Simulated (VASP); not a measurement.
# LiZn3 (Fm-3m) in VASP: notebook

LiZn3 is run at these levels: PBEsol; tasks: single point, relaxation of cell and atoms.

Everything below comes from runs of VASP 6.6.1. Logs are shortened: lines on timing, memory, paths and dates and some standing lists are left out, and cuts for length are marked.

**1. The cell of the first run**

It takes space group Fm-3m (No. 225, cubic). Conventional cell: a = 5.991 Å, b = 5.991 Å, c = 5.991 Å, α = 90.00°, β = 90.00°, γ = 90.00°. Li (site symmetry m-3m) has 14 Zn at 2.59 to 3.00 Å within 3.4 Å. Within 3.4 Å of Zn (site symmetry -43m) lie 4 Li at 2.59 Å and 10 Zn at 2.59 to 3.00 Å. Within 3.4 Å of Zn (site symmetry m-3m) lie 8 Zn at 2.59 Å and 6 Li at 3.00 Å.

**2. Single point, PBEsol**

File INCAR:

```
PREC     = Accurate       # precision mode
ENCUT    = 520            # plane-wave cutoff, eV
EDIFF    = 1E-6           # SCF threshold, eV
ISMEAR   = 0              # smearing method
SIGMA    = 0.02           # smearing width, eV
LREAL    = F              # projectors in reciprocal space
LASPH    = T              # aspherical terms in the spheres
NELM     = 80             # most SCF steps
ALGO     = Normal         # electronic algorithm
ISIF     = 2              # what is computed and relaxed
LWAVE    = F              # write WAVECAR
LCHARG   = F              # write CHGCAR
GGA      = PS             # functional
NBANDS   = 28             # bands
```

File KPOINTS:

```
Automatic mesh
0
Gamma
  6 6 6
```

File POSCAR:

```
LiZn3
1.0
    0.0000000000      2.9954101522      2.9954101522
    2.9954101522      0.0000000000      2.9954101522
    2.9954101522      2.9954101522      0.0000000000
Li Zn
1 3
Direct
    0.0000000000      0.0000000000      0.0000000000
    0.2500000000      0.2500000000      0.2500000000
    0.7500000000      0.7500000000      0.7500000000
    0.5000000000      0.5000000000      0.5000000000
```

Potentials or basis: VASP PAW PBE potentials, release 64 (Li_sv, Zn).

Launch:

```
$ cat potpaw_PBE.64/Li_sv/POTCAR potpaw_PBE.64/Zn/POTCAR > POTCAR
$ mpirun -np 1 vasp_std > vasp.out
```

OUTCAR:

```text
PREC = Accurate
   ENCUT = 520
   EDIFF = 1E-6
   ISMEAR = 0
   LREAL = F
   LASPH = T
   NELM = 80
   ISIF = 2
   GGA = PS

 ion  position               nearest neighbor table
   1  0.000  0.000  0.000-   3 2.59   3 2.59   3 2.59   2 2.59   3 2.59   2 2.59   2 2.59   2 2.59

   2  0.250  0.250  0.250-   1 2.59   1 2.59   1 2.59   1 2.59   4 2.59   4 2.59   4 2.59   4 2.59
                             3 3.00   3 3.00   3 3.00   3 3.00   3 3.00   3 3.00
   3  0.750  0.750  0.750-   4 2.59   4 2.59   4 2.59   1 2.59   4 2.59   1 2.59   1 2.59   1 2.59
                             2 3.00   2 3.00   2 3.00   2 3.00   2 3.00   2 3.00
   4  0.500  0.500  0.500-   2 2.59   2 2.59   2 2.59   2 2.59   3 2.59   3 2.59   3 2.59   3 2.59

  LATTYP: Found a face centered cubic cell.
 ALAT       =     5.9908203044

  Lattice vectors:

 A1 = (   0.0000000000,   2.9954101522,   2.9954101522)
 A2 = (   2.9954101522,   0.0000000000,   2.9954101522)
 A3 = (   2.9954101522,   2.9954101522,   0.0000000000)

Analysis of symmetry for initial positions (statically):
=====================================================================
 Subroutine PRICEL returns:
 Original cell was already a primitive cell.

 Routine SETGRP: Setting up the symmetry group for a
 face centered cubic supercell.

 Subroutine GETGRP returns: Found 48 space group operations
 (whereof 48 operations were pure point group operations)
 out of a pool of 48 trial point group operations.

The static configuration has the point symmetry O_h .

Analysis of symmetry for dynamics (positions and initial velocities):
=====================================================================
 Subroutine PRICEL returns:
 Original cell was already a primitive cell.

 Routine SETGRP: Setting up the symmetry group for a
 face centered cubic supercell.

 Subroutine GETGRP returns: Found 48 space group operations
 (whereof 48 operations were pure point group operations)
 out of a pool of 48 trial point group operations.

The dynamic configuration has the point symmetry O_h .

 Subroutine INISYM returns: Found 48 space group operations
 (whereof 48 operations are pure point group operations),
 and found     1 'primitive' translations

----------------------------------------------------------------------------------------

                                     Primitive cell

  volume of cell :      53.7525

  direct lattice vectors                    reciprocal lattice vectors
     0.000000000  2.995410152  2.995410152    -0.166922049  0.166922049  0.166922049
     2.995410152  0.000000000  2.995410152     0.166922049 -0.166922049  0.166922049
     2.995410152  2.995410152  0.000000000     0.166922049  0.166922049 -0.166922049

  length of vectors
     4.236149662  4.236149662  4.236149662     0.289117470  0.289117470  0.289117470

  position of ions in fractional coordinates (direct lattice)
     0.000000000  0.000000000  0.000000000
     0.250000000  0.250000000  0.250000000
     0.750000000  0.750000000  0.750000000
     0.500000000  0.500000000  0.500000000

  ion indices of the primitive-cell ions
   primitive index   ion index
                 1           1
                 2           2
                 3           3
                 4           4

----------------------------------------------------------------------------------------

 KPOINTS: Automatic mesh

Automatic generation of k-mesh.
 Grid dimensions read from file:
 generate k-points for:    6    6    6

 Generating k-lattice:

  Cartesian coordinates                     Fractional coordinates (reciprocal lattice)
    -0.027820341  0.027820341  0.027820341     0.166666667  0.000000000  0.000000000
     0.027820341 -0.027820341  0.027820341     0.000000000  0.166666667  0.000000000
     0.027820341  0.027820341 -0.027820341     0.000000000  0.000000000  0.166666667

  Length of vectors
     0.048186245  0.048186245  0.048186245

  Shift w.r.t. Gamma in fractional coordinates (k-lattice)
     0.000000000  0.000000000  0.000000000

 Subroutine IBZKPT returns following result:
 ===========================================

 Found     16 irreducible k-points:

 Following reciprocal coordinates:
            Coordinates               Weight
  0.000000  0.000000  0.000000      1.000000
  0.166667  0.000000  0.000000      8.000000
  0.333333  0.000000  0.000000      8.000000
  0.500000  0.000000  0.000000      4.000000
  0.166667  0.166667  0.000000      6.000000
  0.333333  0.166667  0.000000     24.000000
[... 8 lines left out ...]
 -0.333333  0.333333  0.166667     24.000000
 -0.333333  0.500000  0.166667     12.000000
   k-points           NKPTS =     16   k-points in BZ     NKDIM =     16   number of bands    NBANDS=     28
   number of dos      NEDOS =    301   number of ions     NIONS =      4
   total plane-waves  NPLWV =  32768
   dimension x,y,z NGX =    32 NGY =   32 NGZ =   32
   dimension x,y,z NGXF=    64 NGYF=   64 NGZF=   64
   ions per type =               1   3
   NGX,Y,Z   is equivalent  to a cutoff of  12.56, 12.56, 12.56 a.u.
   NGXF,Y,Z  is equivalent  to a cutoff of  25.12, 25.12, 25.12 a.u.
 SYSTEM =  unknown system
   PREC   = accura    normal or accurate (medium, high low for compatibility)
   ISTART =      0    job   : 0-new  1-cont  2-samecut
   ICHARG =      2    charge: 1-file 2-atom 10-const
   ISPIN  =      1    spin polarized calculation?
   LNONCOLLINEAR =      F non collinear calculations
   LSORBIT =      F    spin-orbit coupling
   LASPH  =      T    aspherical Exc in radial PAW
   ENCUT  =  520.0 eV  38.22 Ry    6.18 a.u.   7.88  7.88  7.88*2*pi/ulx,y,z
   NELM   =     80;   NELMIN=  2; NELMDL= -5     # of ELM steps
   EDIFF  = 0.1E-05   stopping-criterion for ELM
   LREAL  =      F    real-space projection
[... 7 lines left out ...]
   TEBEG  =    0.0;   TEEND  =   0.0 temperature during run
   PSTRESS=    0.0 pullay stress
   NELECT =      39.0000    total number of electrons
   NUPDOWN=      -1.0000    fix difference up-down
   EMIN   =  10.00;   EMAX   =-10.00  energy-range for DOS
   EFERMI =   0.00;   METHOD = LEGACY
   ISMEAR =     0;   SIGMA  =   0.02  broadening in eV -4-tet -1-fermi 0-gaus
   EFERMI_NEDOS =   21; number of points for ismear=-14 and -15
   IALGO  =     38    algorithm
   IMIX   =      4    mixing-type and parameters
     AMIX     =   0.40;   BMIX     =  1.00
     AMIX_MAG =   1.60;   BMIX_MAG =  1.00
  volume/ion in A,a.u.               =      13.44        90.68
  Fermi-wavevector in a.u.,A,eV,Ry     =   1.471059  2.779898 29.443203  2.164014
  Thomas-Fermi vector in A             =   2.586241
   LORBIT       =      0    0 simple, 1 ext, 2 COOP (PROOUT), +10 PAW based schemes
   GGA     = PS    functional components
   LHFCALC =     F    Hartree Fock is set to
   AEXX    =    0.0000 exact exchange contribution
   IVDW    =     0    specifies the selected vdW correction
   LEPSILON=     F    determine dielectric tensor
   LRPA    =     F    only Hartree local field effects (RPA)
 non-spin polarized calculation
 Gauss-broadening in eV      SIGMA  =   0.02
  energy-cutoff  :      520.00
  volume of cell :       53.75
 maximum number of plane-waves:      1464
   NGX = 15   NGY = 15   NGZ = 15

 number of electron      38.9999984 magnetization

 Free energy of the ion-electron system (eV)
  ---------------------------------------------------
  ext. energy  EPLUGINS =         0.00000000
  ---------------------------------------------------
  free energy    TOTEN  =        -7.36907122 eV

  energy without entropy =       -7.36828601  energy(sigma->0) =       -7.36867861

 E-fermi :   3.0746     XC(G=0): -11.3735

 val. band max:        2.8987004801   @ k =   0.3333   0.3333   0.0000
 cond. band min:       3.0883150840   @ k =   0.3333   0.1667   0.0000
 fundamental gap:      0.1896146038
 Fermi energy:         3.0746336770

 k-point     1 :       0.0000    0.0000    0.0000
  band No.  band energies     occupation
      1     -42.2369      2.00000
      2      -6.6606      2.00000
      3      -5.0205      2.00000
      4      -5.0205      2.00000
      5      -4.7182      2.00000
      6      -4.7182      2.00000
[... 20 lines left out ...]
     27       8.6403      0.00000
     28       9.0862      0.00000

 k-point     2 :       0.1667    0.0000    0.0000
  band No.  band energies     occupation
      1     -42.2366      2.00000
      2      -6.3483      2.00000
      3      -4.9751      2.00000
      4      -4.9751      2.00000
      5      -4.8397      2.00000
      6      -4.7880      2.00000
[... 20 lines left out ...]
     27       9.7812      0.00000
     28      11.3592      0.00000

 k-point     3 :       0.3333    0.0000    0.0000
  band No.  band energies     occupation
      1     -42.2365      2.00000
      2      -5.5475      2.00000
      3      -4.8562      2.00000
      4      -4.8529      2.00000
      5      -4.8529      2.00000
      6      -4.8364      2.00000
[... 20 lines left out ...]
     27      11.9696      0.00000
     28      15.8530      0.00000

 k-point     4 :       0.5000    0.0000    0.0000
  band No.  band energies     occupation
      1     -42.2364      2.00000
      2      -5.0685      2.00000
      3      -4.8555      2.00000
      4      -4.8555      2.00000
      5      -4.8268      2.00000
      6      -4.7589      2.00000
[... 330 lines left out ...]
     27      13.2122      0.00000
     28      15.3642      0.00000

 k-point    15 :      -0.3333    0.3333    0.1667
  band No.  band energies     occupation
      1     -42.2362      2.00000
      2      -5.0138      2.00000
      3      -4.9979      2.00000
      4      -4.8623      2.00000
      5      -4.8210      2.00000
      6      -4.8125      2.00000
[... 20 lines left out ...]
     27      14.4375      0.00000
     28      14.7875      0.00000

 k-point    16 :      -0.3333    0.5000    0.1667
  band No.  band energies     occupation
      1     -42.2362      2.00000
      2      -5.0577      2.00000
      3      -4.9831      2.00000
      4      -4.9624      2.00000
      5      -4.8201      2.00000
      6      -4.6879      2.00000
[... 20 lines left out ...]
     27      15.1443      0.00000
     28      15.2425      0.00000

------------------------ aborting loop because EDIFF is reached ----------------------------------------

  FORCE on cell =-STRESS in cart. coord.  units (eV):
  Direction    XX          YY          ZZ          XY          YZ          ZX
  --------------------------------------------------------------------------------------
  -------------------------------------------------------------------------------------
  Total        0.1188532      0.1188532      0.1188532      0.0000000     -0.0000000      0.0000000
  in kB        3.5426025      3.5426025      3.5426025      0.0000000     -0.0000000      0.0000000
  external PRESSURE =       3.5426025 kB  Pullay stress =       0.0000000 kB

 VOLUME and BASIS-vectors are now :
 -----------------------------------------------------------------------------
  energy-cutoff  :      520.00
  volume of cell :       53.75
      direct lattice vectors                 reciprocal lattice vectors
     0.000000000  2.995410152  2.995410152    -0.166922049  0.166922049  0.166922049
     2.995410152  0.000000000  2.995410152     0.166922049 -0.166922049  0.166922049
     2.995410152  2.995410152  0.000000000     0.166922049  0.166922049 -0.166922049

 POSITION                                       TOTAL-FORCE (eV/Angst)
 -----------------------------------------------------------------------------------
      0.00000      0.00000      0.00000        -0.000000     -0.000000     -0.000000
      1.49771      1.49771      1.49771        -0.000000      0.000000     -0.000000
      4.49312      4.49312      4.49312         0.000000     -0.000000      0.000000
      2.99541      2.99541      2.99541        -0.000000     -0.000000     -0.000000
 -----------------------------------------------------------------------------------
    total drift:                               -0.000000     -0.000000      0.000000

  FREE ENERGIE OF THE ION-ELECTRON SYSTEM (eV)
  ---------------------------------------------------
  free  energy   TOTEN  =        -7.3690712167 eV

  energy  without entropy=       -7.3682860109  energy(sigma->0) =       -7.36867861
```

It took 47 s on 1 thread of Intel Xeon 8259CL, shared host; peak memory 0.17 GiB.

Results:

```yaml
Free_energy: -7.3691 eV
Band_gap_on_the_k_mesh: zero (an odd number of electrons rules out a gap without spin polarisation)
```

Caveat: the cutoff is under 1.25 times the usual one of these potentials, so pressure, stress and relaxed cells hold a basis-set (Pulay) error; the PAW data sets were made with another functional, which shifts forces and pressure a little.

**3. Relaxation of cell and atoms, PBEsol**

This run uses another cell than the first one, of 13.65 Å³/atom.

File INCAR:

```
SYSTEM = LiZn3
ALGO     = Normal         ! electronic algorithm
EDIFF    = 1E-7           ! SCF threshold, eV
EDIFFG   = -0.01          ! ionic threshold
ENCUT    = 600            ! plane-wave cutoff, eV
GGA      = PS             ! functional
IBRION   = 2              ! ionic algorithm
ISIF     = 3              ! what is computed and relaxed
ISMEAR   = 0              ! smearing method
LASPH    = .TRUE.         ! aspherical terms in the spheres
LCHARG   = .FALSE.        ! write CHGCAR
LREAL    = .FALSE.        ! projectors in reciprocal space
LWAVE    = .FALSE.        ! write WAVECAR
NELM     = 60             ! most SCF steps
NSW      = 80             ! ionic steps
PREC     = Accurate       ! precision mode
SIGMA    = 0.02           ! smearing width, eV
```

File KPOINTS:

```
k-points
0
G
  6 6 6
  0 0 0
```

File POSCAR:

```
LiZn3
1.0
    0.0000000000      3.0111100000      3.0111100000
    3.0111100000      0.0000000000      3.0111100000
    3.0111100000      3.0111100000      0.0000000000
Li Zn
1 3
Direct
    0.0000000000      0.0000000000      0.0000000000
    0.2500000000      0.2500000000      0.2500000000
    0.7500000000      0.7500000000      0.7500000000
    0.5000000000      0.5000000000      0.5000000000
```

Potentials or basis: VASP PAW PBE potentials, release 64 (Li_sv, Zn).

Launch:

```
$ cat potpaw_PBE.64/Li_sv/POTCAR potpaw_PBE.64/Zn/POTCAR > POTCAR
$ mpirun -np 1 vasp_std > vasp.out
```

Run time: 95 s. Hardware: 1 thread of Intel Xeon 8259CL, shared host; peak memory 0.22 GiB.

The run converged. Its results:

```
Free energy                           : -7.3700 eV
Relaxed volume                        : 13.50 Å³/atom
Relaxed cell                          : a = 4.242 Å, b = 4.242 Å, c = 4.242 Å, α = 60.00°, β = 60.00°, γ = 60.00°
Space group after relaxing (to 0.1 Å) : Fm-3m (No. 225)
Energy gained by relaxing             : 0.5 meV/atom
Ionic steps                           : 2
Pressure after relaxing               : 0.0 GPa
Band gap on the k mesh                : zero (an odd number of electrons rules out a gap without spin polarisation)
```

Step by step:
```tsv
step	energy change (eV)	largest force (eV/Å)	pressure (GPa)	volume (Å³)
1	0.0000	0.0000	-0.91	54.60
2	-0.0019	0.0000	0.00	53.99
```

Final structure:
```cif
data_structure
_symmetry_space_group_name_H-M 'P 1'
_symmetry_Int_Tables_number 1
_cell_length_a 4.2425
_cell_length_b 4.2425
_cell_length_c 4.2425
_cell_angle_alpha 60.000
_cell_angle_beta 60.000
_cell_angle_gamma 60.000
_cell_volume 53.99
loop_
_atom_site_label
_atom_site_type_symbol
_atom_site_fract_x
_atom_site_fract_y
_atom_site_fract_z
_atom_site_occupancy
Li1 Li 0.00000 0.00000 0.00000 1
Zn1 Zn 0.25000 0.25000 0.25000 1
Zn2 Zn 0.75000 0.75000 0.75000 1
Zn3 Zn 0.50000 0.50000 0.50000 1
```

Levels at points of the mesh, in eV from the Fermi level:
```
           k point  band 16  band 17  band 18  band 19  band 20  band 21  band 22  band 23
(0.00, 0.00, 0.00)    -6.99    -6.99     2.70     2.70     2.70     3.35     3.50     3.50
(0.50, 0.00, 0.00)    -6.94    -6.09    -5.88     1.38     1.38     2.35     2.35     2.52
(0.50, 0.50, 0.00)    -6.88    -5.30    -4.89    -2.06    -2.06    -0.51     2.72    10.28
```

Caveat: the cutoff is under 1.25 times the usual one of these potentials, so pressure, stress and relaxed cells hold a basis-set (Pulay) error; the PAW data sets were made with another functional, which shifts forces and pressure a little.
